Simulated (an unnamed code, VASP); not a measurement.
# BP in two plane-wave programs, part 2 of 2

One calculation is typed for both programs; each brings its own data sets. How far apart do they land? The cell is taken from a series of runs on this material, whose earlier steps may have relaxed, scaled, displaced or heated it; both programs get it as it stands.

VASP 6.6.1 and the unnamed code.

So far: Set-up; the unnamed code: zone-centre phonons, PBE.

### Step 3. VASP: zone-centre phonons, PBE

Level of this step: PBE; plane waves and PAW (B, P) (VASP).

The same cell, functional and mesh now go to VASP, with its own data sets.

Lines of VASP's logs that name or quote its potential files are left out.

File INCAR:

```
SYSTEM = BP
PREC = Accurate
ENCUT = 500
EDIFF = 1E-08
NELM = 120
ISMEAR = 0
SIGMA = 0.01
LREAL = .FALSE.
ALGO = Normal
GGA = PE
NBANDS = 10
LORBIT = 11
LWAVE = .FALSE.
LCHARG = .FALSE.
ISIF = 2
IBRION = 8
LEPSILON = .TRUE.
LASPH = .TRUE.
GGA_COMPAT = .FALSE.
EFERMI = MIDGAP
KPAR = 2
```

File POSCAR:

```
BP
1.0
    0.0000000000      2.2854998608      2.2854998608
    2.2854998608      0.0000000000      2.2854998608
    2.2854998608      2.2854998608      0.0000000000
B P
1 1
Direct
    0.0000000000      0.0000000000      0.0000000000
    0.2500000000      0.2500000000      0.2500000000
```

File KPOINTS:

```
Automatic mesh
0
Gamma
12 12 12
0 0 0
```

Potentials, in the order of the species: B and P (PBE family, release 64).

The run is started by

```sh
> mpirun -np 2 vasp_std
```

Numbers of over 12 decimals in the logs are rounded to 6 here.

The program printed:

```text
[banner, memory and clock lines left out]
running    2 mpi-ranks, on    1 nodes
 distrk:  each k-point on    1 cores,    2 groups
 distr:  one band on    1 cores,    1 groups

 POSCAR found type information on POSCAR B P
 POSCAR found :  2 types and       2 ions
 LDA part: xc-table for (Slater+PW92), standard interpolation
 POSCAR, INCAR and KPOINTS ok, starting setup
 FFT: planning ... GRIDC
 FFT: planning ... GRID_SOFT
 FFT: planning ... GRID
 WAVECAR not read
 entering main loop
       N       E                     dE             d eps       ncg     rms          rms(c)
DAV:   1     0.751465354617E+01    0.75147E+01   -0.38358E+03  1448   0.694E+02
DAV:   2    -0.130905651747E+02   -0.20605E+02   -0.19556E+02  2030   0.108E+02
DAV:   3    -0.135877315901E+02   -0.49717E+00   -0.49566E+00  1770   0.153E+01
DAV:   4    -0.135898677386E+02   -0.21361E-02   -0.21358E-02  1788   0.111E+00
DAV:   5    -0.135898767974E+02   -0.90588E-05   -0.90586E-05  1746   0.698E-02    0.698E+00
DAV:   6    -0.130191297347E+02    0.57075E+00   -0.13860E+00  1630   0.541E+00    0.379E+00
DAV:   7    -0.129350284867E+02    0.84101E-01   -0.21969E-01  1870   0.250E+00    0.129E+00
DAV:   8    -0.129273723595E+02    0.76561E-02   -0.27508E-02  1648   0.975E-01    0.196E-01
DAV:   9    -0.129276856735E+02   -0.31331E-03   -0.66100E-04  1664   0.185E-01    0.115E-01
DAV:  10    -0.129278861085E+02   -0.20043E-03   -0.28893E-04  1700   0.111E-01    0.289E-02
DAV:  11    -0.129278956388E+02   -0.95303E-05   -0.10268E-05  1864   0.229E-02    0.301E-02
DAV:  12    -0.129278966340E+02   -0.99521E-06   -0.39362E-06  1634   0.107E-02    0.752E-03
DAV:  13    -0.129278965916E+02    0.42377E-07   -0.80773E-08  1814   0.212E-03    0.431E-03
DAV:  14    -0.129278966665E+02   -0.74867E-07   -0.33026E-08  1616   0.111E-03    0.223E-04
DAV:  15    -0.129278966420E+02    0.24442E-07   -0.24367E-09   844   0.337E-04    0.623E-04
DAV:  16    -0.129278966447E+02   -0.26670E-08   -0.60630E-10   788   0.133E-04
   1 F= -.12927897E+02 E0= -.12927897E+02  d E =0.000000E+00
 Linear response reoptimize wavefunctions to high precision
DAV:   1    -0.129278966440E+02    0.64745E-09   -0.41268E-11   920   0.420E-05
DAV:   2    -0.129278966440E+02    0.30695E-10   -0.20350E-12   778   0.117E-05
 Linear response G [H, r] |phi>, progress :
  Direction:   1
       N       E                     dE             d eps       ncg     rms
RMM:   1    -0.443777404118E+02   -0.44378E+02   -0.87774E+01  3635   0.449E+01
RMM:   2    -0.329994310419E+02    0.11378E+02   -0.25341E+00  2347   0.115E+01
RMM:   3    -0.330197251825E+02   -0.20294E-01   -0.50597E-02  2480   0.125E+00
RMM:   4    -0.330178466336E+02    0.18785E-02    0.53029E-03  2559   0.160E-01
RMM:   5    -0.330183890809E+02   -0.54245E-03    0.35771E-04  2560   0.216E-02
RMM:   6    -0.330184162907E+02   -0.27210E-04    0.99334E-05  2639   0.334E-03
RMM:   7    -0.330184255585E+02   -0.92678E-05    0.91535E-06  2559   0.574E-04
RMM:   8    -0.330184278930E+02   -0.23345E-05   -0.22593E-06  2209   0.143E-04
RMM:   9    -0.330184280895E+02   -0.19649E-06   -0.15394E-05  1832   0.875E-05
RMM:  10    -0.330184280519E+02    0.37611E-07   -0.24387E-05  1651   0.844E-05
RMM:  11    -0.330184280762E+02   -0.24305E-07   -0.62538E-05  1408   0.840E-05
RMM:  12    -0.330184280706E+02    0.55877E-08   -0.49917E-05  1184   0.846E-05
 Linear response G [H, r] |phi>, progress :
  Direction:   2
       N       E                     dE             d eps       ncg     rms
RMM:   1    -0.410983086540E+02   -0.41098E+02   -0.85476E+01  3620   0.429E+01
RMM:   2    -0.339629404089E+02    0.71354E+01   -0.15700E+00  2330   0.978E+00
RMM:   3    -0.340011716811E+02   -0.38231E-01   -0.34049E-02  2460   0.103E+00
RMM:   4    -0.339996686460E+02    0.15030E-02    0.53756E-03  2558   0.136E-01
RMM:   5    -0.340002054029E+02   -0.53676E-03    0.35419E-04  2564   0.183E-02
RMM:   6    -0.340002320133E+02   -0.26610E-04    0.97996E-05  2631   0.288E-03
RMM:   7    -0.340002409756E+02   -0.89622E-05    0.10108E-05  2533   0.521E-04
RMM:   8    -0.340002424788E+02   -0.15032E-05    0.26087E-06  2162   0.161E-04
RMM:   9    -0.340002424913E+02   -0.12535E-07   -0.29885E-07  1901   0.115E-04
RMM:  10    -0.340002424807E+02    0.10594E-07    0.93507E-07  1739   0.113E-04
RMM:  11    -0.340002424874E+02   -0.66808E-08    0.11876E-06  1441   0.112E-04
RMM:  12    -0.340002424796E+02    0.77689E-08    0.27891E-06  1202   0.113E-04
 Linear response G [H, r] |phi>, progress :
  Direction:   3
       N       E                     dE             d eps       ncg     rms
RMM:   1    -0.248056909038E+02   -0.24806E+02    0.68867E+01  3495   0.419E+01
RMM:   2    -0.202999525511E+02    0.45057E+01   -0.24324E+00  2323   0.102E+01
RMM:   3    -0.202753435709E+02    0.24609E-01   -0.45546E-02  2441   0.118E+00
RMM:   4    -0.202746455844E+02    0.69799E-03   -0.49774E-04  2516   0.154E-01
RMM:   5    -0.202746459829E+02   -0.39843E-06   -0.14597E-05  2522   0.219E-02
RMM:   6    -0.202746460839E+02   -0.10108E-06    0.12270E-07  2572   0.346E-03
RMM:   7    -0.202746460858E+02   -0.18383E-08    0.12313E-06  2454   0.633E-04
RMM:   8    -0.202746460824E+02    0.33581E-08    0.18320E-06  2159   0.174E-04
RMM:   9    -0.202746460928E+02   -0.10362E-07   -0.81396E-07  1811   0.109E-04
[...]
RMM:   6    -0.581301085264E+00   -0.13150E-03   -0.39427E-06  9706   0.135E-02    0.107E-02
RMM:   7    -0.581564150923E+00   -0.26307E-03   -0.20028E-06  9384   0.104E-02    0.607E-04
RMM:   8    -0.581574062825E+00   -0.99119E-05   -0.34570E-08 10066   0.886E-04    0.270E-04
RMM:   9    -0.581577855938E+00   -0.37931E-05   -0.12325E-08  9722   0.544E-04    0.109E-04
RMM:  10    -0.581578011267E+00   -0.15533E-06    0.24673E-10  8316   0.602E-05    0.255E-05
RMM:  11    -0.581578163006E+00   -0.15174E-06    0.10281E-09  7333   0.673E-05    0.329E-06
 change of polarisation eV/A/(eV/A) component  1 :     1.085     0.276     0.173
 dielectric tensor                  component  1 :     9.221     2.089     1.311
 Linear response to external field, progress :
  Direction:   2
       N       E                     dE             d eps       ncg     rms          rms(c)
RMM:   1    -0.543820008269E+00   -0.54382E+00   -0.24372E+00 12691   0.299E+00
RMM:   2    -0.565325009885E+00   -0.21505E-01   -0.56275E-03  9114   0.459E-01    0.125E+00
RMM:   3    -0.553898359580E+00    0.11427E-01   -0.68462E-03  9321   0.477E-01    0.715E-01
RMM:   4    -0.574259280012E+00   -0.20361E-01   -0.72422E-03  9232   0.507E-01    0.130E-01
RMM:   5    -0.581169446855E+00   -0.69102E-02   -0.21204E-04  9315   0.102E-01    0.217E-02
RMM:   6    -0.581301057409E+00   -0.13161E-03   -0.39674E-06  9703   0.135E-02    0.107E-02
RMM:   7    -0.581564096058E+00   -0.26304E-03   -0.20082E-06  9395   0.104E-02    0.607E-04
RMM:   8    -0.581574009930E+00   -0.99139E-05   -0.37693E-08 10066   0.886E-04    0.270E-04
RMM:   9    -0.581577800685E+00   -0.37908E-05   -0.13540E-08  9714   0.544E-04    0.109E-04
RMM:  10    -0.581577957034E+00   -0.15635E-06    0.47315E-10  8330   0.604E-05    0.256E-05
RMM:  11    -0.581578108118E+00   -0.15108E-06   -0.19399E-09  7338   0.674E-05    0.334E-06
 change of polarisation eV/A/(eV/A) component  2 :     0.220     1.085     0.178
 dielectric tensor                  component  2 :     1.669     9.221     1.351
 Linear response to external field, progress :
  Direction:   3
       N       E                     dE             d eps       ncg     rms          rms(c)
RMM:   1    -0.543859122764E+00   -0.54386E+00   -0.24376E+00 12689   0.299E+00
RMM:   2    -0.565324813538E+00   -0.21466E-01   -0.56251E-03  9114   0.459E-01    0.125E+00
RMM:   3    -0.553898290493E+00    0.11427E-01   -0.68478E-03  9321   0.477E-01    0.715E-01
RMM:   4    -0.574259081823E+00   -0.20361E-01   -0.72433E-03  9231   0.507E-01    0.130E-01
RMM:   5    -0.581169468096E+00   -0.69104E-02   -0.21203E-04  9312   0.102E-01    0.217E-02
RMM:   6    -0.581301067650E+00   -0.13160E-03   -0.39641E-06  9701   0.135E-02    0.107E-02
RMM:   7    -0.581564089014E+00   -0.26302E-03   -0.20073E-06  9391   0.104E-02    0.607E-04
RMM:   8    -0.581574006214E+00   -0.99172E-05   -0.36766E-08 10075   0.886E-04    0.270E-04
RMM:   9    -0.581577795978E+00   -0.37898E-05   -0.12548E-08  9731   0.544E-04    0.109E-04
RMM:  10    -0.581577952491E+00   -0.15651E-06    0.18331E-09  8321   0.603E-05    0.256E-05
RMM:  11    -0.581578103486E+00   -0.15100E-06    0.64151E-10  7303   0.674E-05    0.335E-06
 change of polarisation eV/A/(eV/A) component  3 :     0.183     0.266     1.085
 dielectric tensor                  component  3 :     1.386     2.013     9.221
 Linear response DOF=           2
 Linear response progress:
  Degree of freedom:   1/  2
       N       E                     dE             d eps       ncg     rms          rms(c)
RMM:   1    -0.447810010956E-01   -0.44781E-01   -0.45054E-03 13638   0.114E+00
RMM:   2    -0.412693908030E-01    0.35116E-02   -0.17243E-03  8825   0.240E-01    0.137E-01
RMM:   3    -0.412475540433E-01    0.21837E-04   -0.33097E-04  9172   0.798E-02    0.735E-02
RMM:   4    -0.416023296040E-01   -0.35478E-03   -0.28006E-04  8955   0.766E-02    0.954E-03
RMM:   5    -0.415565144231E-01    0.45815E-04   -0.69962E-06  9492   0.116E-02    0.112E-03
RMM:   6    -0.415553988851E-01    0.11155E-05   -0.56473E-07  9496   0.151E-03    0.529E-04
RMM:   7    -0.415538272083E-01    0.15717E-05   -0.44143E-07  9627   0.487E-04    0.110E-04
RMM:   8    -0.415541938316E-01   -0.36662E-06    0.23670E-08  9764   0.126E-04    0.267E-05
RMM:   9    -0.415540500813E-01    0.14375E-06    0.14811E-07  9940   0.388E-05    0.571E-06
RMM:  10    -0.415540713416E-01   -0.21260E-07    0.13225E-07  9999   0.125E-05    0.113E-06
RMM:  11    -0.415540630502E-01    0.82913E-08    0.12767E-07  9266   0.470E-06    0.360E-07
RMM:  12    -0.415540628938E-01    0.15637E-09    0.11716E-07  5594   0.305E-06    0.108E-07
RMM:  13    -0.415540625620E-01    0.33188E-09    0.11946E-07  3960   0.310E-06    0.126E-08
 first order change of Fermi-energy  -0.25467E+01
 force on displaced ion       1 direction 1 : -18.227  -0.000  -0.000
 Born effective charge ion    1 direction 1 :  -0.427   0.000   0.000
 Linear response progress:
  Degree of freedom:   2/  2
       N       E                     dE             d eps       ncg     rms          rms(c)
RMM:   1    -0.435681002620E-01   -0.43568E-01    0.56797E-03 13043   0.142E+00
RMM:   2    -0.407101383123E-01    0.28580E-02    0.49171E-04  8682   0.221E-01    0.144E-01
RMM:   3    -0.408463396534E-01   -0.13620E-03    0.35686E-05  9247   0.367E-02    0.826E-02
RMM:   4    -0.411062514059E-01   -0.25991E-03   -0.79528E-05  9082   0.376E-02    0.846E-03
RMM:   5    -0.410697515481E-01    0.36500E-04   -0.12466E-05  9626   0.616E-03    0.418E-03
RMM:   6    -0.410604249420E-01    0.93266E-05   -0.17652E-06  9546   0.995E-04    0.235E-03
RMM:   7    -0.410586978041E-01    0.17271E-05   -0.51933E-07  9445   0.789E-04    0.118E-04
RMM:   8    -0.410580567275E-01    0.64108E-06   -0.36128E-07  9763   0.957E-05    0.585E-05
RMM:   9    -0.410580120034E-01    0.44724E-07   -0.27134E-07  9736   0.414E-05    0.145E-05
RMM:  10    -0.410580249327E-01   -0.12929E-07   -0.15767E-07 10080   0.123E-05    0.933E-06
RMM:  11    -0.410580254262E-01   -0.49342E-09   -0.17840E-07  9254   0.600E-06    0.300E-07
RMM:  12    -0.410580286488E-01   -0.32226E-08   -0.22874E-07  6320   0.348E-06    0.214E-07
RMM:  13    -0.410580287419E-01   -0.93097E-10   -0.22291E-07  3791   0.347E-06    0.122E-08
 first order change of Fermi-energy   0.25470E+01
 force on displaced ion       2 direction 1 : -18.226   0.000   0.000
 Born effective charge ion    2 direction 1 :   0.424   0.000   0.000
 Born effective charges drift removed
 Linear response finished
```

OUTCAR, selected parts (step 3):

```text
ion  position               nearest neighbor table
   1  0.000  0.000  0.000-   2 1.98   2 1.98   2 1.98   2 1.98
   2  0.250  0.250  0.250-   1 1.98   1 1.98   1 1.98   1 1.98

  LATTYP: Found a face centered cubic cell.
 ALAT       =     4.5709997216

 Subroutine GETGRP returns: Found 24 space group operations
 (whereof 24 operations were pure point group operations)

The static configuration has the point symmetry T_d .

 Found     72 irreducible k-points:

   k-points           NKPTS =     72   k-points in BZ     NKDIM =     72   number of bands    NBANDS=     10

   dimension x,y,z NGX =    24 NGY =   24 NGZ =   24
   dimension x,y,z NGXF=    48 NGYF=   48 NGZF=   48

   ENCUT  =  500.0 eV  36.75 Ry    6.06 a.u.   5.89  5.89  5.89*2*pi/ulx,y,z

   NELECT =       8.0000    total number of electrons

 k-points in reciprocal lattice and weights: Automatic mesh
   0.00000000  0.00000000  0.00000000       0.001
   0.08333333  0.00000000  0.00000000       0.005
   0.16666667  0.00000000  0.00000000       0.005
   0.25000000  0.00000000  0.00000000       0.005
   0.33333333  0.00000000  0.00000000       0.005
   0.41666667  0.00000000  0.00000000       0.005
   0.50000000  0.00000000  0.00000000       0.002
   0.08333333  0.08333333  0.00000000       0.003
   0.16666667  0.08333333  0.00000000       0.014
[...]
-0.33333333  0.50000000  0.16666667       0.007
  -0.25000000  0.50000000  0.25000000       0.003

 average (electrostatic) potential at core
       1 -25.1015       2 -81.5256

  Total       -0.3791224     -0.3791224     -0.3791224      0.0000000      0.0000000     -0.0000000
  in kB      -25.4399573    -25.4399573    -25.4399573      0.0000000      0.0000000     -0.0000000
  external PRESSURE =     -25.4399573 kB  Pullay stress =       0.0000000 kB

  energy-cutoff  :      500.00
  volume of cell :       23.88
      direct lattice vectors                 reciprocal lattice vectors
     0.000000000  2.285499861  2.285499861    -0.218770523  0.218770523  0.218770523
     2.285499861  0.000000000  2.285499861     0.218770523 -0.218770523  0.218770523
     2.285499861  2.285499861  0.000000000     0.218770523  0.218770523 -0.218770523

 POSITION                                       TOTAL-FORCE (eV/Angst)
 -----------------------------------------------------------------------------------
      0.00000      0.00000      0.00000        -0.000000     -0.000000     -0.000000
      1.14275      1.14275      1.14275         0.000000      0.000000      0.000000
 -----------------------------------------------------------------------------------
    total drift:                                0.000000      0.000000      0.000000

 MACROSCOPIC STATIC DIELECTRIC TENSOR (including local field effects in DFT)
 ------------------------------------------------------
           9.221144    -0.000000     0.000000
           0.000000     9.221144     0.000000
           0.000000     0.000000     9.221144
 ------------------------------------------------------

 PIEZOELECTRIC TENSOR (including local field effects)  for field in x, y, z        (C/m^2)
          XX          YY          ZZ          XY          YZ          ZX
  --------------------------------------------------------------------------------
  x     0.00000    -0.00000    -0.00000     0.00000     0.07855     0.00000
  y     0.00000     0.00000    -0.00000     0.00000     0.00000     0.07855
  z    -0.00000     0.00000     0.00000     0.07855     0.00000     0.00000

 BORN EFFECTIVE CHARGES (including local field effects) (in |e|, cummulative output)
 ---------------------------------------------------------------------------------
 ion    1
    1    -0.42716    -0.00000     0.00000
    2    -0.00000    -0.42716     0.00000
    3     0.00000     0.00000    -0.42716
 ion    2
    1     0.42716     0.00000    -0.00000
    2     0.00000     0.42716     0.00000
    3     0.00000     0.00000     0.42716

 Eigenvectors and eigenvalues of the dynamical matrix
 ----------------------------------------------------

   1 f  =   23.576916 THz   148.138134 2PiTHz  786.441274 cm-1    97.506247 meV
             X         Y         Z           dx          dy          dz
      0.000000  0.000000  0.000000     0.860981    0.000000    0.000000
      1.142750  1.142750  1.142750    -0.508638    0.000000    0.000000

   2 f  =   23.576916 THz   148.138134 2PiTHz  786.441274 cm-1    97.506247 meV
             X         Y         Z           dx          dy          dz
      0.000000  0.000000  0.000000     0.000000    0.000000   -0.860981
      1.142750  1.142750  1.142750    -0.000000    0.000000    0.508638

   3 f  =   23.576916 THz   148.138134 2PiTHz  786.441274 cm-1    97.506247 meV
             X         Y         Z           dx          dy          dz
      0.000000  0.000000  0.000000     0.000000   -0.860981    0.000000
      1.142750  1.142750  1.142750     0.000000    0.508638    0.000000

   4 f/i=    0.000453 THz     0.002844 2PiTHz    0.015096 cm-1     0.001872 meV
             X         Y         Z           dx          dy          dz
      0.000000  0.000000  0.000000    -0.153048   -0.333821   -0.351927
      1.142750  1.142750  1.142750    -0.259067   -0.565064   -0.595714

   5 f/i=    0.000453 THz     0.002844 2PiTHz    0.015096 cm-1     0.001872 meV
             X         Y         Z           dx          dy          dz
      0.000000  0.000000  0.000000    -0.480468    0.053637    0.158071
      1.142750  1.142750  1.142750    -0.813297    0.090792    0.267569

   6 f/i=    0.000453 THz     0.002844 2PiTHz    0.015096 cm-1     0.001872 meV
             X         Y         Z           dx          dy          dz
      0.000000  0.000000  0.000000    -0.066631    0.379999   -0.331472
      1.142750  1.142750  1.142750    -0.112787    0.643232   -0.561088

 MACROSCOPIC STATIC DIELECTRIC TENSOR IONIC CONTRIBUTION
 ------------------------------------------------------
           0.075871     0.000000    -0.000000
           0.000000     0.075871     0.000000
          -0.000000     0.000000     0.075871
 ------------------------------------------------------

 ELASTIC MODULI CONTR FROM IONIC RELAXATION (kBar)
 Direction    XX          YY          ZZ          XY          YZ          ZX
 --------------------------------------------------------------------------------
 XX          -0.0000      0.0000     -0.0000     -0.0000      0.0000     -0.0000
 YY           0.0000     -0.0000      0.0000     -0.0000     -0.0000      0.0000
 ZZ          -0.0000      0.0000     -0.0000      0.0000     -0.0000     -0.0000
 XY          -0.0000     -0.0000      0.0000   -135.9413      0.0000      0.0000
 YZ           0.0000     -0.0000     -0.0000      0.0000   -135.9413      0.0000
 ZX          -0.0000      0.0000     -0.0000      0.0000      0.0000   -135.9413
 --------------------------------------------------------------------------------

 PIEZOELECTRIC TENSOR IONIC CONTR  for field in x, y, z        (C/m^2)
          XX          YY          ZZ          XY          YZ          ZX
  --------------------------------------------------------------------------------
  x     0.00000    -0.00000    -0.00000     0.00000    -0.09556    -0.00000
  y    -0.00000     0.00000    -0.00000     0.00000    -0.00000    -0.09556
  z    -0.00000    -0.00000     0.00000    -0.09556     0.00000     0.00000
```

### Step 4. Comparison

Known differences besides the potentials themselves: fixed occupations in the unnamed code, narrow Gaussian smearing in VASP; VASP's run holds the zone centre alone; VASP's response is taken on the typed mesh, the unnamed code refines its own for the field response alone; the cutoff is 420 eV in the unnamed code and 500 eV in VASP. Total energies have different zeros and are not compared.

Compared:

```tsv
quantity	unnamed code	VASP	difference
ε∞ xx	9.17	9.22	-0.59 %
ε∞ yy	9.17	9.22	-0.59 %
ε∞ zz	9.17	9.22	-0.59 %
Born charge of B1 (mean of the diagonal) (e)	-0.44	-0.43	-0.02
Born charge of P2 (mean of the diagonal) (e)	0.44	0.43	+0.02
optical mode 1 to 3 (cm⁻¹)	787.7	786.4	+0.16 %
```

Modes are paired by rising frequency, not by their patterns, so a pair may set unlike modes beside each other; they are those without the splitting of longitudinal modes.

### Step 5. Outcome

| Property | Result |
| --- | --- |
| r.m.s. difference of the optical zone-centre modes, each program's sorted by frequency (zone-centre phonons, PBE) | 1.2 cm⁻¹ |
| difference in ε∞ xx (zone-centre phonons, PBE) | -0.6 % |

What this shows: The r.m.s. difference of the optical zone-centre modes, each program's sorted by frequency is 1.2 cm⁻¹ (zone-centre phonons, PBE). Among the rows given in per cent, the largest difference of the zone-centre phonons, PBE pair is in ε∞ xx, -0.6 %. Such differences can come from data sets, numerical settings and the points named under the comparisons, not from the functional's error against experiment.

[Lines on the potential files, build, host, timing and source positions are cut from VASP's logs without a mark.]

[Logs are printed without paths, hosts, clocks, repeated set-up lines and the standing remarks that a program may print on its own settings, such as how far it seeks lower states.]

[Hosts, paths, dates, database ids (printed as entryN), source tags and the programs' standing remarks are cut or masked in the printed files.]

[VASP runs that did not converge can be left out without a line of their own.]
